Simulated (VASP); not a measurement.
# Y2MgSe4 (Fd-3m) in VASP: electric field gradients with PBE

Aim: the electric field gradients of Y2MgSe4 with PBE.

All numbers are computed with VASP 6.6.1; they aren't measurements. Logs are shortened: lines on timing, memory, paths and dates and some standing lists are left out, and cuts for length are marked.

**1. The cell of the first run**

The structure is cubic, space group Fd-3m (No. 227). Conventional cell: a = 11.636 Å, b = 11.636 Å, c = 11.636 Å, α = 90.00°, β = 90.00°, γ = 90.00°. Within 3.8 Å of Y (site symmetry -3m) lie 6 Se at 2.86 Å. Mg (site symmetry -43m) has 4 Se at 2.61 Å within 3.4 Å. Se (site symmetry 3m) has 1 Mg at 2.61 Å and 3 Y at 2.86 Å within 3.4 Å.

**2. Electric field gradients, PBE**

File INCAR:

```
SYSTEM = Y2MgSe4
ALGO = Fast
EDIFF = 1E-8
ENCUT = 520
GGA = PE
ISIF = 2
ISMEAR = -1
LASPH = .TRUE.
LCHARG = .FALSE.
LEFG = .TRUE.
LREAL = .FALSE.
LWAVE = .FALSE.
NBANDS = 61
NELM = 100
PREC = Accurate
SIGMA = 0.02
```

File KPOINTS:

```
k-points
0
G
  4 4 4
  0 0 0
```

File POSCAR:

```
Y2MgSe4
1.0
    0.0000000000      5.8177705953      5.8177705953
    5.8177705953      0.0000000000      5.8177705953
    5.8177705953      5.8177705953      0.0000000000
Y Mg Se
4 2 8
Direct
    0.1250000000      0.6250000000      0.1250000000
    0.1250000000      0.1250000000      0.1250000000
    0.6250000000      0.1250000000      0.1250000000
    0.1250000000      0.1250000000      0.6250000000
    0.7500000000      0.7500000000      0.7500000000
    0.5000000000      0.5000000000      0.5000000000
    0.3705225900      0.3705225900      0.8884322300
    0.8794774100      0.3615677700      0.8794774100
    0.8794774100      0.8794774100      0.3615677700
    0.3705225900      0.3705225900      0.3705225900
    0.3705225900      0.8884322300      0.3705225900
    0.3615677700      0.8794774100      0.8794774100
    0.8794774100      0.8794774100      0.8794774100
    0.8884322300      0.3705225900      0.3705225900
```

Potentials or basis: VASP PAW PBE potentials, release 64 (Y_sv, Mg, Se).

On the command line:

```
$ cat potpaw_PBE.64/Y_sv/POTCAR potpaw_PBE.64/Mg/POTCAR potpaw_PBE.64/Se/POTCAR > POTCAR
$ mpirun -np 1 vasp_std > vasp.out
```

OUTCAR:

```text
SYSTEM = Y2MgSe4
   EDIFF = 1E-8
   ENCUT = 520
   GGA = PE
   ISIF = 2
   ISMEAR = -1
   LASPH = .TRUE.
   LREAL = .FALSE.
   NELM = 100
   PREC = Accurate

 ion  position               nearest neighbor table
   1  0.125  0.625  0.125-   7 2.86   9 2.86  12 2.86  14 2.86  13 2.86  10 2.86   2 4.11   4 4.11
                             2 4.11   3 4.11   4 4.11   3 4.11
   2  0.125  0.125  0.125-   7 2.86   9 2.86   8 2.86  11 2.86  12 2.86  14 2.86   1 4.11   3 4.11
                             4 4.11   4 4.11   1 4.11   3 4.11
   3  0.625  0.125  0.125-   7 2.86   8 2.86   9 2.86  11 2.86  10 2.86  13 2.86   2 4.11   4 4.11
                             1 4.11   1 4.11   2 4.11   4 4.11
   4  0.125  0.125  0.625-   8 2.86  10 2.86  11 2.86  12 2.86  13 2.86  14 2.86   2 4.11   1 4.11
                             2 4.11   3 4.11   1 4.11   3 4.11
   5  0.750  0.750  0.750-   8 2.61  12 2.61  13 2.61   9 2.61
   6  0.500  0.500  0.500-  10 2.61  11 2.61  14 2.61   7 2.61
   7  0.371  0.371  0.888-   6 2.61   2 2.86   3 2.86   1 2.86
   8  0.879  0.362  0.879-   5 2.61   4 2.86   3 2.86   2 2.86
   9  0.879  0.879  0.362-   5 2.61   2 2.86   3 2.86   1 2.86
  10  0.371  0.371  0.371-   6 2.61   4 2.86   1 2.86   3 2.86
  11  0.371  0.888  0.371-   6 2.61   4 2.86   3 2.86   2 2.86
  12  0.362  0.879  0.879-   5 2.61   4 2.86   1 2.86   2 2.86
  13  0.879  0.879  0.879-   5 2.61   4 2.86   1 2.86   3 2.86
  14  0.888  0.371  0.371-   6 2.61   4 2.86   1 2.86   2 2.86

  LATTYP: Found a face centered cubic cell.
 ALAT       =    11.6355411906

  Lattice vectors:

 A1 = (   0.0000000000,   5.8177705953,   5.8177705953)
 A2 = (   5.8177705953,   0.0000000000,   5.8177705953)
 A3 = (   5.8177705953,   5.8177705953,   0.0000000000)

Analysis of symmetry for initial positions (statically):
=====================================================================
 Subroutine PRICEL returns:
 Original cell was already a primitive cell.

 Routine SETGRP: Setting up the symmetry group for a
 face centered cubic supercell.

 Subroutine GETGRP returns: Found 48 space group operations
 (whereof 24 operations were pure point group operations)
 out of a pool of 48 trial point group operations.

The static configuration has the point symmetry T_d .
 The point group associated with its full space group is O_h .

Analysis of symmetry for dynamics (positions and initial velocities):
=====================================================================
 Subroutine PRICEL returns:
 Original cell was already a primitive cell.

 Routine SETGRP: Setting up the symmetry group for a
 face centered cubic supercell.

 Subroutine GETGRP returns: Found 48 space group operations
 (whereof 24 operations were pure point group operations)
 out of a pool of 48 trial point group operations.

The dynamic configuration has the point symmetry T_d .
 The point group associated with its full space group is O_h .

 Subroutine INISYM returns: Found 48 space group operations
 (whereof 24 operations are pure point group operations),
 and found     1 'primitive' translations

----------------------------------------------------------------------------------------

                                     Primitive cell

  volume of cell :     393.8218

  direct lattice vectors                    reciprocal lattice vectors
     0.000000000  5.817770595  5.817770595    -0.085943574  0.085943574  0.085943574
     5.817770595  0.000000000  5.817770595     0.085943574 -0.085943574  0.085943574
     5.817770595  5.817770595  0.000000000     0.085943574  0.085943574 -0.085943574

  length of vectors
     8.227570079  8.227570079  8.227570079     0.148858637  0.148858637  0.148858637

  position of ions in fractional coordinates (direct lattice)
     0.125000000  0.625000000  0.125000000
     0.125000000  0.125000000  0.125000000
     0.625000000  0.125000000  0.125000000
     0.125000000  0.125000000  0.625000000
     0.750000000  0.750000000  0.750000000
     0.500000000  0.500000000  0.500000000
     0.370522590  0.370522590  0.888432230
[... 116 lines left out ...]
   NGX = 31   NGY = 31   NGZ = 31

 number of electron      96.0000002 magnetization

 Free energy of the ion-electron system (eV)
  ---------------------------------------------------
  ext. energy  EPLUGINS =         0.00000000
  ---------------------------------------------------
  free energy    TOTEN  =       -80.81682904 eV

  energy without entropy =      -80.81682904  energy(sigma->0) =      -80.81682904

 E-fermi :   2.1467     XC(G=0):  -8.7558

 val. band max:        1.6940379365   @ k =   0.0000   0.0000   0.0000
 cond. band min:       3.0025521156   @ k =   0.0000   0.0000   0.0000
 fundamental gap:      1.3085141791
 Fermi energy:         2.1466669896

 k-point     1 :       0.0000    0.0000    0.0000
  band No.  band energies     occupation
      1     -40.2650      2.00000
      2     -40.2565      2.00000
      3     -40.2565      2.00000
      4     -40.2565      2.00000
      5     -20.4295      2.00000
      6     -20.3243      2.00000
[... 493 lines left out ...]
     59       5.9686      0.00000
     60       5.9813      0.00000
 [bands above 60 left out]

------------------------ aborting loop because EDIFF is reached ----------------------------------------

  FORCE on cell =-STRESS in cart. coord.  units (eV):
  Direction    XX          YY          ZZ          XY          YZ          ZX
  --------------------------------------------------------------------------------------
  -------------------------------------------------------------------------------------
  Total        1.6417244      1.6417244      1.6417244      0.0000000      0.0000000      0.0000000
  in kB        6.6789942      6.6789942      6.6789942      0.0000000      0.0000000      0.0000000
  external PRESSURE =       6.6789942 kB  Pullay stress =       0.0000000 kB

 VOLUME and BASIS-vectors are now :
 -----------------------------------------------------------------------------
  energy-cutoff  :      520.00
  volume of cell :      393.82
      direct lattice vectors                 reciprocal lattice vectors
     0.000000000  5.817770595  5.817770595    -0.085943574  0.085943574  0.085943574
     5.817770595  0.000000000  5.817770595     0.085943574 -0.085943574  0.085943574
     5.817770595  5.817770595  0.000000000     0.085943574  0.085943574 -0.085943574

 POSITION                                       TOTAL-FORCE (eV/Angst)
 -----------------------------------------------------------------------------------
      4.36333      1.45444      4.36333         0.000000      0.000000      0.000000
      1.45444      1.45444      1.45444         0.000000      0.000000      0.000000
      1.45444      4.36333      4.36333         0.000000      0.000000      0.000000
      4.36333      4.36333      1.45444         0.000000      0.000000      0.000000
      8.72666      8.72666      8.72666         0.000000      0.000000      0.000000
      5.81777      5.81777      5.81777         0.000000      0.000000      0.000000
      7.32431      7.32431      4.31123        -0.016487     -0.016487      0.016487
      7.22012     10.23320      7.22012         0.016487     -0.016487      0.016487
      7.22012      7.22012     10.23320         0.016487      0.016487     -0.016487
      4.31123      4.31123      4.31123         0.016487      0.016487      0.016487
      7.32431      4.31123      7.32431        -0.016487      0.016487     -0.016487
     10.23320      7.22012      7.22012        -0.016487      0.016487      0.016487
     10.23320     10.23320     10.23320        -0.016487     -0.016487     -0.016487
      4.31123      7.32431      7.32431         0.016487     -0.016487     -0.016487
 -----------------------------------------------------------------------------------
    total drift:                               -0.000000      0.000000     -0.000000

  FREE ENERGIE OF THE ION-ELECTRON SYSTEM (eV)
  ---------------------------------------------------
  free  energy   TOTEN  =       -80.8168290417 eV

  energy  without entropy=      -80.8168290417  energy(sigma->0) =      -80.81682904

 Electric field gradients (V/A^2)
---------------------------------------------------------------------
 ion       V_xx      V_yy      V_zz      V_xy      V_xz      V_yz
---------------------------------------------------------------------
   1       0.000    -0.000     0.000    -3.570     3.570    -3.570
   2      -0.000     0.000    -0.000     3.570     3.570     3.570
   3      -0.000     0.000     0.000    -3.570    -3.570     3.570
   4       0.000     0.000    -0.000     3.570    -3.570    -3.570
   5       0.000    -0.000    -0.000     0.000     0.000     0.000
   6       0.000    -0.000    -0.000     0.000     0.000     0.000
   7      -0.000    -0.000     0.000    36.217   -36.217   -36.217
   8      -0.000     0.000    -0.000   -36.217    36.217   -36.217
   9      -0.000    -0.000     0.000    36.217   -36.217   -36.217
  10      -0.000    -0.000     0.000    36.217    36.217    36.217
  11      -0.000     0.000    -0.000   -36.217    36.217   -36.217
  12       0.000    -0.000    -0.000   -36.217   -36.217    36.217
  13       0.000    -0.000     0.000    36.217    36.217    36.217
  14       0.000    -0.000    -0.000   -36.217   -36.217    36.217
---------------------------------------------------------------------

 Electric field gradients after diagonalization (V/A^2)
 (convention: |V_zz| > |V_xx| > |V_yy|)
----------------------------------------------------------------------
 ion       V_xx      V_yy      V_zz     asymmetry (V_yy - V_xx)/ V_zz
----------------------------------------------------------------------
   1      -3.570    -3.570     7.139       0.000
   2      -3.570    -3.570     7.139       0.000
   3      -3.570    -3.570     7.139       0.000
   4      -3.570    -3.570     7.139       0.000
   5      -0.000    -0.000     0.000       0.000
   6      -0.000    -0.000     0.000       0.000
   7     -36.217   -36.217    72.434       0.000
   8     -36.217   -36.217    72.434       0.000
   9     -36.217   -36.217    72.434       0.000
  10     -36.217   -36.217    72.433       0.000
  11     -36.217   -36.217    72.434       0.000
  12     -36.217   -36.217    72.434       0.000
  13     -36.217   -36.217    72.433       0.000
  14     -36.217   -36.217    72.434       0.000
----------------------------------------------------------------------

           NMR quadrupolar parameters

 Cq : quadrupolar parameter    Cq=e*Q*V_zz/h
 eta: asymmetry parameters     (V_yy - V_xx)/ V_zz
 Q  : nuclear electric quadrupole moment in mb (millibarn)
----------------------------------------------------------------------
 ion       Cq(MHz)       eta       Q (mb)
----------------------------------------------------------------------
   1       0.017       0.000       1.000
   2       0.017       0.000       1.000
   3       0.017       0.000       1.000
   4       0.017       0.000       1.000
   5       0.000       0.000       1.000
   6       0.000       0.000       1.000
   7       0.175       0.000       1.000
   8       0.175       0.000       1.000
   9       0.175       0.000       1.000
  10       0.175       0.000       1.000
  11       0.175       0.000       1.000
  12       0.175       0.000       1.000
  13       0.175       0.000       1.000
  14       0.175       0.000       1.000
----------------------------------------------------------------------
```

It took 11 min on 1 thread of Intel Xeon 6975P-C (Granite Rapids), shared host; peak memory 0.66 GiB.

Results:

```yaml
Free_energy: -80.8168 eV
Pressure: 0.7 GPa
Largest_force: 0.029 eV/Å
Band_gap_on_the_k_mesh: 1.31 eV
Largest_electric_field_gradient_by_atom: Y +7.1; Mg -0.0; Se +72.4 V/Å²
```

Forces on the atoms (eV/Å):
```
Y    0.000  0.000  0.000
Y    0.000  0.000  0.000
Y    0.000  0.000  0.000
Y    0.000  0.000  0.000
Mg   0.000  0.000  0.000
Mg   0.000  0.000  0.000
Se  -0.016 -0.016  0.016
Se   0.016 -0.016  0.016
Se   0.016  0.016 -0.016
Se   0.016  0.016  0.016
Se  -0.016  0.016 -0.016
Se  -0.016  0.016  0.016
Se  -0.016 -0.016 -0.016
Se   0.016 -0.016 -0.016
```

Levels at points of the mesh, in eV from the valence-band top:
```csv
k point,band 44,band 45,band 46,band 47,band 48,band 49,band 50,band 51,band 52,band 53
"(0.00, 0.00, 0.00)",-0.68,-0.68,0.00,0.00,0.00,1.31,1.92,1.92,3.05,3.05
"(0.50, 0.00, 0.00)",-0.77,-0.77,-0.39,-0.25,-0.25,2.41,2.63,2.63,2.70,3.08
"(0.50, 0.50, 0.00)",-1.21,-0.80,-0.80,-0.46,-0.46,2.29,2.29,3.51,3.51,3.54
```

Electric field gradients, principal values (V/Å²):
| atom | least | middle | greatest (by size) |
| --- | --- | --- | --- |
| 1 Y | -3.570 | -3.570 | 7.139 |
| 2 Y | -3.570 | -3.570 | 7.139 |
| 3 Y | -3.570 | -3.570 | 7.139 |
| 4 Y | -3.570 | -3.570 | 7.139 |
| 5 Mg | 0.000 | 0.000 | 0.000 |
| 6 Mg | 0.000 | 0.000 | 0.000 |
| 7 Se | -36.217 | -36.217 | 72.434 |
| 8 Se | -36.217 | -36.217 | 72.434 |
| 9 Se | -36.217 | -36.217 | 72.434 |
| 10 Se | -36.217 | -36.217 | 72.433 |
| 11 Se | -36.217 | -36.217 | 72.434 |
| 12 Se | -36.217 | -36.217 | 72.434 |
| 13 Se | -36.217 | -36.217 | 72.433 |
| 14 Se | -36.217 | -36.217 | 72.434 |

Caveat: without QUAD_EFG the Cq values of the log hold for a quadrupole moment of 1 mb, not for the nuclei. A k mesh can miss the band edges.
